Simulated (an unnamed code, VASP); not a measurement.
## Ga2CoO4: VASP beside the unnamed code

Wanted: the spread between two codes on one cell, functional and k mesh. The cell is taken from a series of runs on this material, whose earlier steps may have relaxed, scaled, displaced or heated it; both programs get it as it stands.

Main program and level: unnamed code; plane waves, with VASP 6.6.1 beside it; PBEsol, DFT+U.

In doubt: warnings of the run leave room for a lower electronic state, so energies may not be the lowest and differences between runs may mislead.

## (1) The structure

The structure is cubic, space group Fd-3m (No. 227). The conventional cell has a = 8.349 Å, b = 8.349 Å, c = 8.349 Å, α = 90.00°, β = 90.00°, γ = 90.00°. Nearest to Ga lie 6 O at 2.00 Å. Nearest to Co lie 4 O at 1.97 Å. Nearest to O lie 1 Co at 1.97 Å and 3 Ga at 2.00 Å. Farther neighbours and most contacts between anions are not listed.

## (2) the unnamed code: relaxation of cell and atoms, PBEsol, DFT+U, pair 1

The unnamed code runs on its default PAW (the set named soft_2) files.

The relaxed volume is the usual yardstick between codes: in a stiff, nearly cubic crystal its relative difference is about their pressure difference at one cell divided by the bulk modulus.

input.yaml reads:

```yaml
crystal:
  lattice:
    - [0.0, 4.1743957729, 4.1743957729]
    - [4.1743957729, 0.0, 4.1743957729]
    - [4.1743957729, 4.1743957729, 0.0]
  atoms:
    - { symbol: Ga, position: [0.125, 0.625, 0.625] }
    - { symbol: Ga, position: [0.625, 0.625, 0.625] }
    - { symbol: Ga, position: [0.625, 0.125, 0.625] }
    - { symbol: Ga, position: [0.625, 0.625, 0.125] }
    - { symbol: Co, position: [0.25, 0.25, 0.25], spin: 3.0 }
    - { symbol: Co, position: [0.0, 0.0, 0.0], spin: 3.0 }
    - { symbol: O, position: [0.86350514, 0.40948459, 0.86350514] }
    - { symbol: O, position: [0.38649486, 0.38649486, 0.38649486] }
    - { symbol: O, position: [0.84051541, 0.38649486, 0.38649486] }
    - { symbol: O, position: [0.38649486, 0.38649486, 0.84051541] }
    - { symbol: O, position: [0.86350514, 0.86350514, 0.40948459] }
    - { symbol: O, position: [0.40948459, 0.86350514, 0.86350514] }
    - { symbol: O, position: [0.38649486, 0.84051541, 0.38649486] }
    - { symbol: O, position: [0.86350514, 0.86350514, 0.86350514] }
kpoints:
  mp_grid: { grid: [6, 6, 6] }
hamiltonian:
  xc: pbesol
  hubbard:
    sites: [{ species: Co, l: d, u_eff: 1.7 }]
    projectors: ortho-atomic
scf:
  occupations: { method: gaussian, width: 0.02 }
output:
  forces: true
  stress: true
  eigenvalues: true
  populations: true
magnetization:
  spin_polarized: true
relax:
  adjacent_minimum: "off"
  f_tol: 0.005
  max_steps: 60
  cell: { stress_tol: 0.03 }
```

Launch:

```bash
$ dft run input.yaml --threads 4 --pin off --max-ram 16384MiB --backend cpu --events-out ev --progress --plain --runs-dir out
```

Numbers of over 12 decimals in the logs are rounded to 6 here.

Log:

```text
Engine: dft, aarch64-unknown-linux-gnu
Pseudopotentials: kind: paw
Pseudopotential: Ga, paw, valence charge 13, recommended cutoff 420 eV (normal), Ga.paw
Pseudopotential: Co, paw, valence charge 17, recommended cutoff 420 eV (normal), Co.paw
Pseudopotential: O, paw, valence charge 6, recommended cutoff 420 eV (normal), O.paw
Functional definition: PBEsol
  exchange = pbesol_x
  correlation = pbesol_c
Crystal: 14 atoms, lattice volume = 145.483 Å³
Basis set: ecut = 420 eV, 2741 PW (Γ), exchange–correlation on 80×80×80 points (8 copies of the dense FFT grid, shifted against one another)
Bands: 84, of which v1, the nominal top of the filled ones, is band 67 counted from 1 (66 counted from 0)
Symmetry: 48 space group operations
Space group: Fd-3m (ITA 227), of the structure as read, at distance tolerance 5.3e-5 Å
Magnetic group: BNS 227.128 (UNI 1630), of the structure as read, at distance tolerance 5.3e-5 Å
k-points: 16 of 216
Non-local potential: Ga, projectors of the file, l = 0: 2, l = 1: 2, l = 2: 3, l = 3: 1
Non-local potential: Co, projectors of the file, l = 0: 3, l = 1: 2, l = 2: 3, l = 3: 1
Non-local potential: O, projectors of the file, l = 0: 2, l = 1: 2, l = 2: 1
PAW form: soft (Blöchl's): semilocal exchange-correlation on the pseudo side does not see the compensation charge
PAW frozen core: Ga, regenerated for the run's functional, and the local potential with it (the file was generated under x = pbe(κ = 0.804, μ = 0.219515), c = pbe(β = 0.066725))
PAW frozen core: Co, regenerated for the run's functional, and the local potential with it (the file was generated under x = pbe(κ = 0.804, μ = 0.219515), c = pbe(β = 0.066725))
PAW frozen core: O, regenerated for the run's functional, and the local potential with it (the file was generated under x = pbe(κ = 0.804, μ = 0.219515), c = pbe(β = 0.066725))
PAW one-centre angular grid: Ga, 590 points (default); XC on 64 Gauss nodes
PAW one-centre angular grid: Co, 590 points (default); XC on 64 Gauss nodes
PAW one-centre angular grid: O, 110 points (default); XC on 64 Gauss nodes
Initial density: superposition of atomic densities (chi_scale 0.1, normalization cell, long waves kept (reshape's long-wave potential 0.05 eV rms))
Starting moments: Σ|m| = 6 μB on 2 of 14 sites
Initial wavefunctions: pseudopotential atomic-orbital guess
Functional: x = pbesol(κ = 0.804, μ = 0.123457), c = pbesol(β = 0.046)
SCF iter   1: F=—  HF=-29653.524672 eV  |F-HF|=—  |Δ(HF+E_count)|=         —  Δρ=2.47e-1 (↑6.07e-2 ↓2.47e-1)  dr2=1.12e2  dr2_m=1.36e1  M=4.041 μB ∫|m|=4.041 μB  β_m=0.30  ethr=3.10e-3  ⟨swp⟩=6.0  Hψ=8715  notcnv=0  defer=43
preconditioner: auto → Resta (q_TF=auto, 2.691 Å⁻¹)  ε∞=5.2  [insulator: Δε(μ)=0.029 eV  Ē_g=16.230 eV  σ=0.020 eV  W_gap=0.63  n_scr=58 (ndim 8)  ℏωp=33.4 eV  f_vac=0.000  D(μ)=4.40/eV (n_scr^D=26)  ε∞_Penn≈5.2]
spin=Collinear: Resta preconditioning applied to the charge; magnetization (m = ρ↑ − ρ↓) channel mixes plain (no charge-response kernel on spin).
SCF iter   2: F=—  HF=-29647.461031 eV  |F-HF|=—  |Δ(HF+E_count)|=    6.06e0  Δρ=9.87e-2 (↑5.09e-2 ↓9.87e-2)  dr2=1.51e1  dr2_m=1.33e0  M=6.139 μB ∫|m|=6.186 μB  β_m=1.00  ethr=3.10e-3  ⟨swp⟩=3.8  Hψ=5999  notcnv=0  defer=326
SCF iter   3: F=—  HF=-29645.654012 eV  |F-HF|=—  |Δ(HF+E_count)|=    1.81e0  Δρ=3.55e-2 (↑3.55e-2 ↓3.51e-2)  dr2=3.09e0  dr2_m=3.21e-2  M=6.000 μB ∫|m|=6.031 μB  β_m=0.30  ethr=3.10e-3  ⟨swp⟩=2.7  Hψ=5554  notcnv=0  defer=319
SCF iter   4: F=—  HF=-29646.204778 eV  |F-HF|=—  |Δ(HF+E_count)|=   5.51e-1  Δρ=3.28e-2 (↑2.07e-2 ↓3.28e-2)  dr2=2.47e0  dr2_m=7.81e-2  M=6.000 μB ∫|m|=6.016 μB  β_m=0.30  ethr=2.30e-3  ⟨swp⟩=2.6  Hψ=5567  notcnv=0  defer=325
SCF iter   5: F=—  HF=-29645.836520 eV  |F-HF|=—  |Δ(HF+E_count)|=   3.68e-1  Δρ=7.19e-3 (↑4.39e-3 ↓7.19e-3)  dr2=1.28e-1  dr2_m=8.28e-3  M=6.000 μB ∫|m|=6.027 μB  β_m=1.00  ethr=1.84e-3  ⟨swp⟩=2.6  Hψ=4955  notcnv=0  defer=322
SCF iter   6: F=—  HF=-29646.028854 eV  |F-HF|=—  |Δ(HF+E_count)|=   1.92e-1  Δρ=7.20e-3 (↑5.27e-3 ↓7.20e-3)  dr2=1.81e-1  dr2_m=1.66e-3  M=6.000 μB ∫|m|=6.031 μB  β_m=1.00  ethr=9.55e-5  ⟨swp⟩=2.1  Hψ=5368  notcnv=0  defer=323
SCF iter   7: F=—  HF=-29646.083150 eV  |F-HF|=—  |Δ(HF+E_count)|=   5.43e-2  Δρ=1.31e-3 (↑1.31e-3 ↓8.72e-4)  dr2=7.75e-3  dr2_m=2.58e-4  M=6.000 μB ∫|m|=6.028 μB  β_m=0.30  ethr=9.55e-5  ⟨swp⟩=2.8  Hψ=4193  notcnv=0  defer=323
SCF iter   8: F=—  HF=-29646.125387 eV  |F-HF|=—  |Δ(HF+E_count)|=   4.22e-2  Δρ=9.43e-4 (↑9.36e-4 ↓9.43e-4)  dr2=2.44e-3  dr2_m=1.61e-4  M=6.000 μB ∫|m|=6.027 μB  β_m=0.30  ethr=5.78e-6  ⟨swp⟩=2.0  Hψ=4106  notcnv=0  defer=323
Mixer restart at iter 8: flushing history
spin-set hold released at iteration 8 (site moments contracting): the magnetisation degrees of freedom join the quasi-Newton model from the next iteration; the mixer history was flushed
[...]
SCF converged after 6 iterations
Magnetization: 6.0000 μB (70.0000 up, 64.0000 down)
Absolute magnetization: 6.0218 μB (∫|ρ↑−ρ↓|, with the PAW one-centre terms)
Spin contamination: 0.0099 ħ² per cell (⟨S²⟩ above its minimum at these occupations)
Per-site moments (μB) at R_I (Å): [(0.00531174, 0.823457), (0.00531174, 0.823457), (0.00531174, 0.823457), (0.00531174, 0.823457), (2.400970, 0.812634), (2.400970, 0.812634), (0.060239, 0.812634), (0.060239, 0.812634), (0.060239, 0.812634), (0.060239, 0.812634), (0.060239, 0.812634), (0.060239, 0.812634), (0.060239, 0.812634), (0.060239, 0.812634)]
Free energy (F): -29646.171391 eV
Harris-Foulkes:  -29646.171391 eV  (|F-HF|=0.00e0)
Internal energy: -29646.171391 eV  (E = F + TS)
E sigma→0 (E₀):  -29646.171391 eV
Fermi energy:    10.826067 eV
--- Per-component energies (eV) ---
  E_band       = -784.710394
  E_kinetic    = 2753.753467
  E_local      = -16495.277095  (includes V_loc(G=0)·N_el)
  E_nonlocal   = 3059.400504
  E_hartree    = 7130.472561
  E_xc         = -1158.214595
  E_vxc        = -1372.566041  (∫ρ·V_xc dr)
  E_hubbard    = 0.676516  (on-site DFT+U / exact-exchange correction)
  E_vhub       = -11.142168  (the Hubbard potential's part of the band-sum identity)
  E_paw        = -12028.813133  (= ΣΔE_a)
  E_vpaw       = -2979.843899  (= ΣTr[D̂ρ^β])
  E_aug_tail   = 0.019894  (compensation charges beyond the density's cutoff)
  E_ewald      = -12912.300564
  E_core_change = 4.111053  (= ΣΔE_core)
  E_smearing   = -0.000000  (= −TS)
  E_closure    = 0.000000  (closes the sum)
  Σ components = -29646.171391   (vs F -29646.171391, Δ=0.00e0)
--- Forces (eV/Å), atoms counted from 1 ---
  atom   1  Ga     0.00000000    -0.00000000    -0.00000000
  atom   2  Ga     0.00000000    -0.00000000     0.00000000
  atom   3  Ga    -0.00000000    -0.00000000     0.00000000
  atom   4  Ga     0.00000000    -0.00000000     0.00000000
  atom   5  Co     0.00000000     0.00000000     0.00000000
  atom   6  Co    -0.00000000    -0.00000000    -0.00000000
  atom   7  O      0.00004821    -0.00004821     0.00004821
  atom   8  O      0.00004821     0.00004821     0.00004821
  atom   9  O      0.00004821    -0.00004821    -0.00004821
  atom  10  O     -0.00004821    -0.00004821     0.00004821
  atom  11  O      0.00004821     0.00004821    -0.00004821
  atom  12  O     -0.00004821     0.00004821     0.00004821
  atom  13  O     -0.00004821     0.00004821    -0.00004821
  atom  14  O     -0.00004821    -0.00004821    -0.00004821
  max |Σ_I F_I| component: 6.51e-18 eV/Å
--- Stress (GPa, compression-positive) ---
       -0.012544      -0.000000      -0.000000
       -0.000000      -0.012544      -0.000000
       -0.000000      -0.000000      -0.012544
  P = ⅓ Tr σ = -0.0125 GPa (-0.125 kbar)
--- Band table (eV; the first three rows and the last of 32) ---
  k-point 0 ↑: bands = [... 63 lower, 8.9982, 9.1650, 9.1650, 9.1650, 9.3580, 9.3580, 9.3580, 11.4890, ... 13 higher]
  k-point 1 ↑: bands = [... 63 lower, 8.9314, 8.9314, 9.0356, 9.1575, 9.1575, 9.3560, 9.3560, 12.0755, ... 13 higher]
  k-point 2 ↑: bands = [... 63 lower, 8.4843, 8.7841, 8.7841, 9.1289, 9.1289, 9.3544, 9.3544, 13.1983, ... 13 higher]
  k-point 15 ↓: bands = [... 63 lower, 10.0556, 12.1660, 12.1660, 12.3820, 12.3820, 12.6666, 12.6666, 15.3728, ... 13 higher]
Occupation matrices written to <dir>
--- Relaxed structure (3 steps of the walk, 3 accepted, 1 SCFs on fresh bases) ---
  F+E_penalty+E_count = -29646.17139111 eV   max|allowed force component| = 4.821e-5 eV/Å   (the final SCF, on the basis selected at the relaxed cell)
  cell:  # Å, volume = 145.2586 Å³
    - [0, 4.172253, 4.172253]
    - [4.172253, 0, 4.172253]
    - [4.172253, 4.172253, 0]
  atoms:
    - { symbol: Ga, position: [0.125, 0.625, 0.625] }
    - { symbol: Ga, position: [0.625, 0.625, 0.625] }
    - { symbol: Ga, position: [0.625, 0.125, 0.625] }
    - { symbol: Ga, position: [0.625, 0.625, 0.125] }
    - { symbol: Co, position: [0.25, 0.25, 0.25] }
    - { symbol: Co, position: [0, 0, 0] }
    - { symbol: O, position: [0.863696, 0.408913, 0.863696] }
    - { symbol: O, position: [0.386304, 0.386304, 0.386304] }
    - { symbol: O, position: [0.841087, 0.386304, 0.386304] }
    - { symbol: O, position: [0.386304, 0.386304, 0.841087] }
    - { symbol: O, position: [0.863696, 0.863696, 0.408913] }
    - { symbol: O, position: [0.408913, 0.863696, 0.863696] }
    - { symbol: O, position: [0.386304, 0.841087, 0.386304] }
    - { symbol: O, position: [0.863696, 0.863696, 0.863696] }
--- Löwdin populations: 14 sites ---
  site symbol       q [e]    m [muB]
     0     Ga     12.0772     0.0049
     1     Ga     12.0772     0.0049
     2     Ga     12.0772     0.0049
     3     Ga     12.0772     0.0049
     4     Co     15.7637     2.6039
     5     Co     15.7637     2.6039
     6      O      6.7039     0.0878
     7      O      6.7039     0.0878
     8      O      6.7039     0.0878
     9      O      6.7039     0.0878
    10      O      6.7039     0.0878
    11      O      6.7039     0.0878
    12      O      6.7039     0.0878
    13      O      6.7039     0.0878
  spilling = 0.003976 (of n_electrons = 134.000000)
```

Run time: 36 s. Hardware: 4 threads of Arm Neoverse V2, shared host; peak memory 0.97 GiB.

(Part 1 of 3 ends here.)

[Lines on the potential files, build, host, timing and source positions are cut from VASP's logs without a mark.]

[Logs are printed without paths, hosts, clocks, repeated set-up lines and the standing remarks that a program may print on its own settings, such as how far it seeks lower states.]

[Hosts, paths, dates, database ids (printed as entryN), source tags and the programs' standing remarks are cut or masked in the printed files.]

[VASP runs that did not converge can be left out without a line of their own.]
